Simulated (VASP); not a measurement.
# VBrO (Pmmn) in VASP: further runs

VBrO is run at these levels: PBEsol+U; tasks: single point.

All numbers are computed with VASP 6.6.1; they aren't measurements. Logs are shortened: lines on timing, memory, paths and dates and some standing lists are left out, and cuts for length are marked.

## Step 1: The cell of the first run

The structure is orthorhombic, space group Pmmn (No. 59). Conventional cell: a = 3.380 Å, b = 3.775 Å, c = 8.425 Å, α = 90.00°, β = 90.00°, γ = 90.00°. V (site symmetry mm2) has 4 O at 1.97 to 2.07 Å and 2 Br at 2.53 Å within 2.6 Å. Br (site symmetry mm2) has 2 V at 2.53 Å and 5 O at 3.08 to 3.53 Å and 2 Br at 3.38 Å within 3.6 Å. Within 2.7 Å of O (site symmetry mm2) lie 4 V at 1.97 to 2.07 Å and 4 O at 2.61 Å.

## Step 2: Single point, PBEsol+U, collinear spin, antiferromagnetic start

INCAR reads:

```
PREC = Accurate ; ENCUT = 520
EDIFF = 1E-6 ; ISMEAR = 0
SIGMA = 0.05 ; LREAL = F
LASPH = T ; NELM = 150
ALGO = Normal ; ISIF = 2
LWAVE = F ; LCHARG = T
ISPIN = 2 ; MAGMOM = 2 -2 0 0 0 0
LORBIT = 11 ; LMAXMIX = 4
LDAU = T ; LDAUTYPE = 1
LDAUL = 2 -1 -1 ; LDAUU = 4 0 0
LDAUJ = 0.5 0 0 ; LDAUPRINT = 1
GGA = PS ; LELF = T
LVHAR = T ; NBANDS = 39
```

KPOINTS reads:

```
regular mesh
0
Gamma
  6 5 3
```

POSCAR reads:

```
VBrO
1.0
    3.3800001300      0.0000000000      0.0000000000
    0.0000000000      3.7750001500      0.0000000000
    0.0000000000      0.0000000000      8.4250003300
V Br O
2 2 2
Direct
    0.5000000000      0.5000000000      0.1040000000
    0.0000000000      0.0000000000      0.8960000000
    0.0000000000      0.5000000000      0.3280000000
    0.5000000000      0.0000000000      0.6720000000
    0.0000000000      0.5000000000      0.9630000000
    0.5000000000      0.0000000000      0.0370000000
```

Potentials or basis: VASP PAW PBE potentials, release 64 (V_sv, Br, O).

Command:

```sh
$ cat potpaw_PBE.64/V_sv/POTCAR potpaw_PBE.64/Br/POTCAR potpaw_PBE.64/O/POTCAR > POTCAR
$ mpirun -np 1 vasp_std > vasp.out
```

OUTCAR:

```text
PREC = Accurate
   ENCUT = 520
   EDIFF = 1E-6
   ISMEAR = 0
   LREAL = F
   LASPH = T
   NELM = 150
   ISIF = 2
   ISPIN = 2
   LORBIT = 11
   GGA = PS

 ion  position               nearest neighbor table
   1  0.500  0.500  0.104-   6 1.97   6 1.97   5 2.07   5 2.07   3 2.53   3 2.53
   2  0.000  0.000  0.896-   5 1.97   5 1.97   6 2.07   6 2.07   4 2.53   4 2.53
   3  0.000  0.500  0.328-   1 2.53   1 2.53
   4  0.500  0.000  0.672-   2 2.53   2 2.53
   5  0.000  0.500  0.963-   2 1.97   2 1.97   1 2.07   1 2.07
   6  0.500  0.000  0.037-   1 1.97   1 1.97   2 2.07   2 2.07

  LATTYP: Found a simple orthorhombic cell.
 ALAT       =     3.3800001300
 B/A-ratio  =     1.1168639067
 C/A-ratio  =     2.4926035521

  Lattice vectors:

 A1 = (   3.3800001300,   0.0000000000,   0.0000000000)
 A2 = (   0.0000000000,   3.7750001500,   0.0000000000)
 A3 = (   0.0000000000,   0.0000000000,   8.4250003300)

Analysis of symmetry for initial positions (statically):
=====================================================================
 Subroutine PRICEL returns:
 Original cell was already a primitive cell.

 Routine SETGRP: Setting up the symmetry group for a
 simple orthorhombic supercell.

 Subroutine GETGRP returns: Found  8 space group operations
 (whereof  4 operations were pure point group operations)
 out of a pool of  8 trial point group operations.

The static configuration has the point symmetry C_2v.
 The point group associated with its full space group is D_2h.

Analysis of symmetry for dynamics (positions and initial velocities):
=====================================================================
 Subroutine PRICEL returns:
 Original cell was already a primitive cell.

 Routine SETGRP: Setting up the symmetry group for a
 simple orthorhombic supercell.

 Subroutine GETGRP returns: Found  8 space group operations
 (whereof  4 operations were pure point group operations)
 out of a pool of  8 trial point group operations.

The dynamic configuration has the point symmetry C_2v.
 The point group associated with its full space group is D_2h.

Analysis of structural, dynamic, and magnetic symmetry:
=====================================================================
 Subroutine PRICEL returns:
 Original cell was already a primitive cell.

 Routine SETGRP: Setting up the symmetry group for a
 simple orthorhombic supercell.

 Subroutine GETGRP returns: Found  8 space group operations
 (whereof  4 operations were pure point group operations)
[... 220 lines left out ...]

 number of electron      51.9999983 magnetization       0.0000000

 Free energy of the ion-electron system (eV)
  ---------------------------------------------------
  ext. energy  EPLUGINS =         0.00000000
  ---------------------------------------------------
  free energy    TOTEN  =       -39.09983052 eV

  energy without entropy =      -39.09983052  energy(sigma->0) =      -39.09983052

 E-fermi :   3.2412     XC(G=0):  -9.9126

 val. band max:        3.0275720870   @ k =   0.5000   0.0000   0.0000
 cond. band min:       4.7125118371   @ k =   0.5000   0.4000   0.3333
 fundamental gap:      1.6849397500
 Fermi energy:         3.2411772615

 spin component 1

 k-point     1 :       0.0000    0.0000    0.0000
  band No.  band energies     occupation
      1     -61.7070      1.00000
      2     -59.8604      1.00000
      3     -35.7550      1.00000
      4     -35.7349      1.00000
      5     -35.4599      1.00000
      6     -34.1226      1.00000
[... 973 lines left out ...]
     37      11.0101      0.00000
     38      11.0172      0.00000
 Fermi energy:         3.2411772615

 spin component 2

 k-point     1 :       0.0000    0.0000    0.0000
  band No.  band energies     occupation
      1     -61.7070      1.00000
      2     -59.8604      1.00000
      3     -35.7550      1.00000
      4     -35.7349      1.00000
      5     -35.4599      1.00000
      6     -34.1226      1.00000
[... 973 lines left out ...]
     37      11.0101      0.00000
     38      11.0172      0.00000
 [bands above 38 left out]

------------------------ aborting loop because EDIFF is reached ----------------------------------------

  FORCE on cell =-STRESS in cart. coord.  units (eV):
  Direction    XX          YY          ZZ          XY          YZ          ZX
  --------------------------------------------------------------------------------------
  -------------------------------------------------------------------------------------
  Total        2.7422871      3.0392552      1.3252372      0.0000000      0.0000000      0.0000000
  in kB       40.8714349     45.2974893     19.7515224      0.0000000      0.0000000      0.0000000
  external PRESSURE =      35.3068155 kB  Pullay stress =       0.0000000 kB

 VOLUME and BASIS-vectors are now :
 -----------------------------------------------------------------------------
  energy-cutoff  :      520.00
  volume of cell :      107.50
      direct lattice vectors                 reciprocal lattice vectors
     3.380000130  0.000000000  0.000000000     0.295857977  0.000000000  0.000000000
     0.000000000  3.775000150  0.000000000     0.000000000  0.264900652  0.000000000
     0.000000000  0.000000000  8.425000330     0.000000000  0.000000000  0.118694357

 POSITION                                       TOTAL-FORCE (eV/Angst)
 -----------------------------------------------------------------------------------
      1.69000      1.88750      0.87620         0.000000      0.000000      0.632960
      0.00000      0.00000      7.54880         0.000000      0.000000     -0.632960
      0.00000      1.88750      2.76340         0.000000      0.000000     -0.054230
      1.69000      0.00000      5.66160         0.000000      0.000000      0.054230
      0.00000      1.88750      8.11328         0.000000      0.000000     -0.154457
      1.69000      0.00000      0.31173         0.000000      0.000000      0.154457
 -----------------------------------------------------------------------------------
    total drift:                                0.000000      0.000000      0.000000

  FREE ENERGIE OF THE ION-ELECTRON SYSTEM (eV)
  ---------------------------------------------------
  free  energy   TOTEN  =       -39.0998305168 eV

  energy  without entropy=      -39.0998305168  energy(sigma->0) =      -39.09983052

 total charge

# of ion       s       p       d       tot
------------------------------------------
    1        2.230   6.221   2.890  11.341
    2        2.230   6.221   2.890  11.341
    3        1.607   3.259   0.020   4.887
    4        1.607   3.259   0.020   4.887
    5        1.553   3.522   0.000   5.075
    6        1.553   3.522   0.000   5.075
--------------------------------------------------
tot         10.781  26.005   5.819  42.605

 magnetization (x)

# of ion       s       p       d       tot
------------------------------------------
    1        0.012   0.014   1.822   1.848
    2       -0.012  -0.014  -1.822  -1.848
    3        0.000  -0.011   0.003  -0.008
    4       -0.000   0.011  -0.003   0.008
    5        0.001   0.007   0.000   0.008
    6       -0.001  -0.007   0.000  -0.008
--------------------------------------------------
tot          0.000   0.000   0.000   0.000
```

OSZICAR:

```text
N       E                     dE             d eps       ncg     rms          rms(c)
DAV:   1     0.606091761140E+03    0.60609E+03   -0.28308E+04  4016   0.132E+03
DAV:   2     0.415170256633E+01   -0.60194E+03   -0.57220E+03  4079   0.397E+02
DAV:   3    -0.438944298237E+02   -0.48046E+02   -0.47309E+02  4374   0.118E+02
DAV:   4    -0.447360045168E+02   -0.84157E+00   -0.84038E+00  4329   0.161E+01
DAV:   5    -0.447446853975E+02   -0.86809E-02   -0.86780E-02  4457   0.170E+00    0.311E+01
DAV:   6    -0.391437098985E+02    0.56010E+01   -0.62008E+01  4377   0.506E+01    0.143E+01
DAV:   7    -0.389173453264E+02    0.22636E+00   -0.90353E+00  4117   0.283E+01    0.115E+01
DAV:   8    -0.390163591441E+02   -0.99014E-01   -0.98877E-01  4318   0.615E+00    0.542E+00
DAV:   9    -0.390863187762E+02   -0.69960E-01   -0.36629E-01  4687   0.442E+00    0.102E+00
DAV:  10    -0.390957280357E+02   -0.94093E-02   -0.58753E-02  4255   0.175E+00    0.874E-01
DAV:  11    -0.390992600681E+02   -0.35320E-02   -0.64311E-03  4374   0.575E-01    0.323E-01
DAV:  12    -0.390997828998E+02   -0.52283E-03   -0.14768E-03  4173   0.318E-01    0.172E-01
DAV:  13    -0.390998040141E+02   -0.21114E-04   -0.26413E-04  4509   0.138E-01    0.536E-02
DAV:  14    -0.390998218468E+02   -0.17833E-04   -0.67272E-05  4273   0.490E-02    0.217E-02
DAV:  15    -0.390998287950E+02   -0.69482E-05   -0.16910E-05  3821   0.199E-02    0.150E-02
DAV:  16    -0.390998304697E+02   -0.16747E-05   -0.52634E-06  3683   0.109E-02    0.423E-03
DAV:  17    -0.390998305168E+02   -0.47045E-07   -0.48528E-07  2425   0.520E-03
   1 F= -.39099831E+02 E0= -.39099831E+02  d E =-.104783E-10  mag=    -0.0000
```

stdout:

```text
POSCAR found type information on POSCAR V BrO
 POSCAR found :  3 types and       6 ions
 scaLAPACK will be used
 -----------------------------------------------------------------------------
|                                                                             |
|                                                                             |
|     You enforced a specific xc type in the INCAR file but a different       |
|     I HOPE YOU KNOW WHAT YOU ARE DOING!                                     |
|                                                                             |
 -----------------------------------------------------------------------------

 LDA part: xc-table for (Slater+PW92), standard interpolation
 POSCAR, INCAR and KPOINTS ok, starting setup
 FFT: planning ... GRIDC
 FFT: planning ... GRID_SOFT
 FFT: planning ... GRID
 WAVECAR not read
 entering main loop
```

Run time: 6.1 min. Hardware: 1 thread of Intel Xeon 8259CL, shared host; peak memory 0.35 GiB.

Results:

* Free energy: -39.0998 eV
* Pressure: 3.5 GPa
* Largest force: 0.633 eV/Å
* Band gap on the k mesh: 1.68 eV (least direct gap 1.87 eV)
* Net moment: 0.00 μB per cell
* Site moments: V +1.85, -1.85; Br -0.01, +0.01; O +0.01, -0.01 μB
* Valence electrons inside the program's atomic spheres: V 11.34; Br 4.89; O 5.08

Forces in eV/Å, atoms in the order of the input:
```
V    0.000  0.000  0.633
V    0.000  0.000 -0.633
Br   0.000  0.000 -0.054
Br   0.000  0.000  0.054
O    0.000  0.000 -0.154
O    0.000  0.000  0.154
```

Eigenvalues of the final occupation matrices:
| site | spin | trace | eigenvalues |
| --- | --- | --- | --- |
| site 1 d | 1 | 2.37 | 0.10 0.21 0.22 0.92 0.92 |
| site 1 d | 2 | 0.54 | 0.04 0.04 0.08 0.18 0.19 |
| site 2 d | 1 | 0.54 | 0.04 0.04 0.08 0.18 0.19 |
| site 2 d | 2 | 2.37 | 0.10 0.21 0.22 0.92 0.92 |

Caveat: the cell stands under pressure; the PAW data sets were made with another functional, which shifts forces and pressure a little; this functional lacks dispersion, which binds layers or chains, so the pressure and a relaxed spacing across them are unreliable. A k mesh can miss the band edges.

## Step 3: Single point, PBEsol+U, collinear spin, antiferromagnetic start

INCAR reads:

```
SYSTEM = VBrO
  ALGO = Normal
  EDIFF = 1E-6
  ENCUT = 520
  GGA = PS
  ISIF = 2
  ISMEAR = 0
  ISPIN = 2
  LASPH = .TRUE.
  LCHARG = .FALSE.
  LDAU = .TRUE.
  LDAUJ = 0.5 0 0
  LDAUL = 2 -1 -1
  LDAUPRINT = 1
  LDAUTYPE = 1
  LDAUU = 4 0 0
  LMAXMIX = 4
  LORBIT = 11
  LREAL = .FALSE.
  LWAVE = .FALSE.
  MAGMOM = 1.63 -1.63 -0.01 0.01 0 0
  NBANDS = 39
  NELM = 150
  PREC = Accurate
  SIGMA = 0.05
```

KPOINTS reads:

```
k-points
0
G
  6 5 3
  0 0 0
```

POSCAR is that of step 2.

Potentials or basis: VASP PAW PBE potentials, release 64 (V_sv, Br, O).

Command:

```sh
$ cat potpaw_PBE.64/V_sv/POTCAR potpaw_PBE.64/Br/POTCAR potpaw_PBE.64/O/POTCAR > POTCAR
$ mpirun -np 1 vasp_std > vasp.out
```

It took 6 min on 1 thread of Intel Xeon 8259CL, shared host; peak memory 0.35 GiB.

It converged, with:

```
Free energy                                           : -39.0998 eV
Pressure                                              : 3.5 GPa
Largest force                                         : 0.633 eV/Å
Band gap on the k mesh                                : 1.68 eV (least direct gap 1.87 eV)
Net moment                                            : 0.00 μB per cell
Site moments                                          : V +1.85, -1.85; Br -0.01, +0.01; O +0.01, -0.01 μB
Valence electrons inside the program's atomic spheres : V 11.34; Br 4.89; O 5.08
```

Forces on the atoms (eV/Å):
```
V    0.000  0.000  0.633
V    0.000  0.000 -0.633
Br   0.000  0.000 -0.054
Br   0.000  0.000  0.054
O    0.000  0.000 -0.155
O    0.000  0.000  0.155
```

Stress tensor (GPa, compression positive):
```
4.09 0.00 0.00
0.00 4.53 0.00
0.00 0.00 1.98
```

Levels at points of the mesh, in eV from the valence-band top:
Spin up:
```tsv
k point	band 22	band 23	band 24	band 25	band 26	band 27	band 28	band 29	band 30	band 31
(0.00, 0.00, 0.00)	-1.38	-1.16	-1.06	-0.68	-0.59	2.83	3.28	3.70	3.89	3.92
(0.50, 0.00, 0.00)	-2.39	-1.46	-0.60	-0.55	0.00	2.43	3.27	3.34	3.51	4.05
```
Spin down:
```tsv
k point	band 22	band 23	band 24	band 25	band 26	band 27	band 28	band 29	band 30	band 31
(0.00, 0.00, 0.00)	-1.38	-1.16	-1.06	-0.68	-0.59	2.83	3.28	3.70	3.89	3.92
(0.50, 0.00, 0.00)	-2.39	-1.46	-0.60	-0.55	0.00	2.43	3.27	3.34	3.51	4.05
```

Eigenvalues of the final occupation matrices:
```tsv
site	spin	trace	eigenvalues
site 1 d	1	2.37	0.10 0.21 0.22 0.92 0.92
site 1 d	2	0.54	0.04 0.04 0.08 0.18 0.19
site 2 d	1	0.54	0.04 0.04 0.08 0.18 0.19
site 2 d	2	2.37	0.10 0.21 0.22 0.92 0.92
```

Caveat: the cell stands under pressure; the PAW data sets were made with another functional, which shifts forces and pressure a little; this functional lacks dispersion, which binds layers or chains, so the pressure and a relaxed spacing across them are unreliable. The state reached can hang on the start; a lower one may exist.

## Step 4: Single point, PBEsol+U, collinear spin, ferrimagnetic start

INCAR reads:

```
SYSTEM = VBrO
  PREC = Accurate
  ENCUT = 520
  EDIFF = 1E-6
  ISMEAR = 0
  SIGMA = 0.05
  LREAL = .FALSE.
  LASPH = .TRUE.
  NELM = 150
  ALGO = Normal
  ISIF = 2
  LWAVE = .FALSE.
  LCHARG = .TRUE.
  ISPIN = 2
  MAGMOM = 1.3 -1.39 0.02 -0.02 -0.02 0.04
  LORBIT = 11
  LMAXMIX = 4
  LDAU = .TRUE.
  LDAUTYPE = 1
  LDAUL = 2 -1 -1
  LDAUU = 4 0 0
  LDAUJ = 0.5 0 0
  LDAUPRINT = 1
  GGA = PS
  LELF = .TRUE.
  LVHAR = .TRUE.
  NBANDS = 39
```

KPOINTS reads:

```
regular mesh
0
G
  6 5 3
  0 0 0
```

POSCAR is that of step 3.

Command:

```sh
$ cat potpaw_PBE.64/V_sv/POTCAR potpaw_PBE.64/Br/POTCAR potpaw_PBE.64/O/POTCAR > POTCAR
$ mpirun -np 1 vasp_std > vasp.out
```

Wall time 5.9 min (1 thread of Intel Xeon 8259CL, shared host); peak memory 0.34 GiB.

The run converged. Its results:

| Property | Result |
| --- | --- |
| Free energy | -39.0998 eV |
| Pressure | 3.5 GPa |
| Largest force | 0.633 eV/Å |
| Band gap on the k mesh | 1.68 eV (least direct gap 1.87 eV) |
| Net moment | 0.00 μB per cell |
| Site moments | V +1.85, -1.85; Br -0.01, +0.01; O +0.01, -0.01 μB |
| Valence electrons inside the program's atomic spheres | V 11.34; Br 4.89; O 5.08 |

Forces in eV/Å, atoms in the order of the input:
```
V    0.000  0.000  0.633
V    0.000  0.000 -0.633
Br   0.000  0.000 -0.054
Br   0.000  0.000  0.054
O    0.000  0.000 -0.155
O    0.000  0.000  0.155
```

Stress tensor (GPa, compression positive):
```
4.09 0.00 0.00
0.00 4.53 0.00
0.00 0.00 1.98
```

Levels at points of the mesh, in eV from the valence-band top:
Spin up:
| k point | band 24 | band 25 | band 26 | band 27 | band 28 | band 29 |
| --- | --- | --- | --- | --- | --- | --- |
| (0.00, 0.00, 0.00) | -1.06 | -0.68 | -0.59 | 2.83 | 3.28 | 3.70 |
| (0.50, 0.00, 0.00) | -0.60 | -0.55 | 0.00 | 2.43 | 3.27 | 3.34 |
Spin down:
| k point | band 23 | band 24 | band 25 | band 26 | band 27 | band 28 | band 29 | band 30 |
| --- | --- | --- | --- | --- | --- | --- | --- | --- |
| (0.00, 0.00, 0.00) | -1.16 | -1.06 | -0.68 | -0.59 | 2.83 | 3.28 | 3.70 | 3.89 |
| (0.50, 0.00, 0.00) | -1.46 | -0.60 | -0.55 | 0.00 | 2.43 | 3.27 | 3.34 | 3.51 |

Eigenvalues of the final occupation matrices:
| site | spin | trace | eigenvalues |
| --- | --- | --- | --- |
| site 1 d | 1 | 2.37 | 0.10 0.21 0.22 0.92 0.92 |
| site 1 d | 2 | 0.54 | 0.04 0.04 0.08 0.18 0.19 |
| site 2 d | 1 | 0.54 | 0.04 0.04 0.08 0.18 0.19 |
| site 2 d | 2 | 2.37 | 0.10 0.21 0.22 0.92 0.92 |

Caveat: the cell stands under pressure; the PAW data sets were made with another functional, which shifts forces and pressure a little; this functional lacks dispersion, which binds layers or chains, so the pressure and a relaxed spacing across them are unreliable. The state reached can hang on the start; a lower one may exist.
